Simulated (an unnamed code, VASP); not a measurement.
# EuO in two plane-wave programs, part 3 of 3

One calculation is typed for both programs; each brings its own data sets and cutoff. How far apart do they land?  The cell comes out of the VASP series on this material, whose earlier steps may have relaxed, scaled or displaced it; both programs get it as it stands.

VASP 6.6.1 and the unnamed code.

So far. Step 5 (unnamed code: single point, PBEsol, DFT+U): The run ends at a pressure of 7.80 GPa. Step 6 (VASP: single point, PBEsol, DFT+U): The run ends at a pressure of 6.94 GPa.

## Step 8: VASP: single point, PBEsol, DFT+U

Level of this step: PBEsol, DFT+U (Eu f 6 eV), spin-polarised from a ferromagnetic start; plane waves and PAW (Eu, O) (VASP).

With cell and atoms fixed, the geometry can't cause a difference; cores, projectors, grids and the points listed under the comparison can. The cell compared in this pair holds 33.92 Å³, against 30.66 Å³ for the pair before.

The input, INCAR:

```
SYSTEM = EuO
PREC = Accurate
ENCUT = 520
EDIFF = 1E-06
NELM = 150
ISMEAR = 0
SIGMA = 0.05
LREAL = .FALSE.
ALGO = Normal
GGA = PS
NBANDS = 22
ISPIN = 2
MAGMOM = 6.728 -0.104
LDAU = .TRUE.
LDAUTYPE = 2
LDAUL = 3 -1
LDAUU = 6 0
LDAUJ = 0 0
LDAUPRINT = 1
LASPH = .TRUE.
LMAXMIX = 6
AMIX = 0.2
BMIX = 1E-04
AMIX_MAG = 0.8
BMIX_MAG = 1E-04
LORBIT = 11
LWAVE = .FALSE.
LCHARG = .FALSE.
KPAR = 4
ISIF = 2
```

The input, POSCAR:

```
EuO
1.0
    0.0000000000      2.5693280039      2.5693280039
    2.5693280039      0.0000000000      2.5693280039
    2.5693280039      2.5693280039      0.0000000000
Eu O
1 1
Direct
    0.0000000000      0.0000000000      0.0000000000
    0.5000000000      0.5000000000      0.5000000000
```

The input, KPOINTS:

```
Automatic mesh
0
Gamma
8 8 8
0 0 0
```

Potentials, in the order of the species: Eu and O (PBE family, release 64).

Run with:

```sh
> mpirun -np 4 vasp_std
```

Numbers of over 12 decimals in the logs are rounded to 6 here.

What it wrote:

```text
[... set-up lines as in an earlier step ...]
 entering main loop
       N       E                     dE             d eps       ncg     rms          rms(c)
DAV:   1     0.153799621407E+03    0.15380E+03   -0.88735E+03  3560   0.486E+03
DAV:   2     0.289231539076E+01   -0.15091E+03   -0.13063E+03  3502   0.424E+02
DAV:   3    -0.144365373959E+02   -0.17329E+02   -0.16959E+02  3624   0.116E+02
DAV:   4    -0.167311804940E+02   -0.22946E+01   -0.22777E+01  4828   0.259E+01
[...]
DAV:  14    -0.217514639262E+02    0.16755E-04   -0.21521E-04  4232   0.261E-01    0.170E-01
DAV:  15    -0.217514488444E+02    0.15082E-04   -0.50563E-05  4066   0.108E-01    0.155E-01
DAV:  16    -0.217514484342E+02    0.41021E-06   -0.26146E-06  3388   0.342E-02
   1 F= -.21751448E+02 E0= -.21751370E+02  d E =-.156122E-03  mag=     7.0000
```

Parts of OUTCAR (step 8):

```text
  Total       -0.6883243     -0.6883243     -0.6883243     -0.0000000      0.0000000     -0.0000000
  in kB      -32.5098562    -32.5098562    -32.5098562     -0.0000000      0.0000000     -0.0000000
  external PRESSURE =     -32.5098562 kB  Pullay stress =       0.0000000 kB

 POSITION                                       TOTAL-FORCE (eV/Angst)
 -----------------------------------------------------------------------------------
      0.00000      0.00000      0.00000         0.000000      0.000000      0.000000
      2.56933      2.56933      2.56933        -0.000000     -0.000000     -0.000000
 -----------------------------------------------------------------------------------
    total drift:                                0.000000      0.000000      0.000000

  FREE ENERGIE OF THE ION-ELECTRON SYSTEM (eV)
  ---------------------------------------------------
  free  energy   TOTEN  =       -21.7514484342 eV

  energy  without entropy=      -21.7512923125  energy(sigma->0) =      -21.75137037

 magnetization (x)
# of ion       s       p       d       f       tot
--------------------------------------------------
    1       -0.011  -0.100   0.075   6.769   6.732
    2       -0.005  -0.096   0.000   0.000  -0.101
--------------------------------------------------
tot         -0.017  -0.196   0.075   6.769   6.631

[... 1 part as in an earlier step ...]

[... 2 further parts left out ...]
[key lines of the parts left out:]
E-fermi :   3.4989
```

The run ends at a pressure of -3.25 GPa.

## Step 9: unnamed code: single point, PBEsol, DFT+U

The same cell, functional, mesh and smearing now go to the unnamed code, which takes its cutoff from its data sets.

The cell is a member of a volume series, scaled by 1.04 from a relaxed one, so a pressure remains.

The input, input.yaml:

```yaml
crystal:
  lattice:
    - [0.0, 2.5693280039, 2.5693280039]
    - [2.5693280039, 0.0, 2.5693280039]
    - [2.5693280039, 2.5693280039, 0.0]
  atoms:
    - { symbol: Eu, position: [0.0, 0.0, 0.0], spin: 6.728 }
    - { symbol: O, position: [0.5, 0.5, 0.5], spin: -0.104 }
hamiltonian:
  xc: pbesol
  pseudopotentials: { kind: paw }
  hubbard: { sites: [{ species: Eu, l: f, u_eff: 6.0 }] }
magnetization:
  spin_polarized: true
kpoints:
  mp_grid: { grid: [8, 8, 8] }
scf:
  occupations: { method: gaussian, width: 0.05 }
  n_extra_bands: 9
output:
  forces: true
  stress: true
  eigenvalues: true
  write_density: true
  write_potential: true
  elf: true
  volumetric_format: npy
```

Run with:

```sh
> dft run input.yaml --threads 2 --pin off --max-ram 4608MiB --backend cpu --events-out ev --progress --plain --runs-dir out
```

What it wrote:

```text
[...]
Crystal: 2 atoms, lattice volume = 33.923 Å³
Basis set: ecut = 420 eV, 645 PW (Γ), exchange–correlation on 50×50×50 points (8 copies of the dense FFT grid, shifted against one another)
Bands: 22, of which v1, the nominal top of the filled ones, is band 12 counted from 1 (11 counted from 0)
Symmetry: 48 space group operations
[...]
k-point 1 ↑: bands = [... 8 lower, 11.3390, 11.7471, 11.7471, 11.8014, 12.3041, 12.3870, 12.3870, 14.4562, ... 5 higher]
  k-point 2 ↑: bands = [... 8 lower, 11.3988, 11.6400, 11.6400, 11.8048, 11.9911, 12.0557, 12.0557, 15.8539, ... 5 higher]
  k-point 28 ↓: bands = [... 8 lower, 16.4694, 16.4694, 19.3801, 21.8968, 22.0360, 22.0360, 22.3607, 22.3655, ... 5 higher]
Occupation matrices written to <dir>
[key lines of the parts left out:]
SCF converged after 14 iterations (8 of them in the search for the orbital order of the open f shells)
Magnetization: 7.0000 μB (15.0000 up, 8.0000 down)
Free energy (F): -9227.988668 eV
Fermi energy:    12.650746 eV
P = ⅓ Tr σ = -2.8726 GPa (-28.726 kbar)
```

It took 6.2 s on 2 threads of Arm Neoverse V2, shared host; peak memory 0.38 GiB; 10 s of CPU time.

The run ends at a pressure of -2.87 GPa.

## Step 10: Differences

Compared:

| quantity | unnamed code | VASP | difference |
| --- | --- | --- | --- |
| pressure (GPa) | -2.87 | -3.25 | +0.38 |
| gap on the k mesh (eV) | 0.152 | 0.000 | +0.152 |
| total moment (μB) | 7.00 | 7.00 | 0.00 |
| moment on Eu1 (μB) | 6.75 | 6.73 | +0.01 |
| moment on O2 (μB) | -0.09 | -0.10 | +0.01 |

On this mesh VASP finds no gap and the other program does. The unnamed code's pressure holds a Pulay correction of 0.49 GPa; VASP's holds none.

## Step 11: Summary of results

| Item | Value |
| --- | --- |
| difference in moment on O2 (band structure, PBEsol, DFT+U) | 0.012 μB |
| difference in moment on Eu1 (single point, PBEsol, DFT+U, volume scaled by 0.94) | -0.034 μB |
| difference in moment on Eu1 (single point, PBEsol, DFT+U, volume scaled by 1.04) | 0.014 μB |

**Reading.** The difference in moment on O2 is 0.012 μB (band structure, PBEsol, DFT+U). 1 further run on this material is not shown. How closely two codes agree says nothing of how well the functional describes the real material.

[Lines on the potential files, build, host, timing and source positions are cut from VASP's logs without a mark.]

[Logs are printed without paths, hosts, clocks, repeated set-up lines and the standing remarks that a program may print on its own settings, such as how far it seeks lower states.]

[Hosts, paths, dates, database ids (printed as entryN), source tags and the programs' standing remarks are cut or masked in the printed files.]
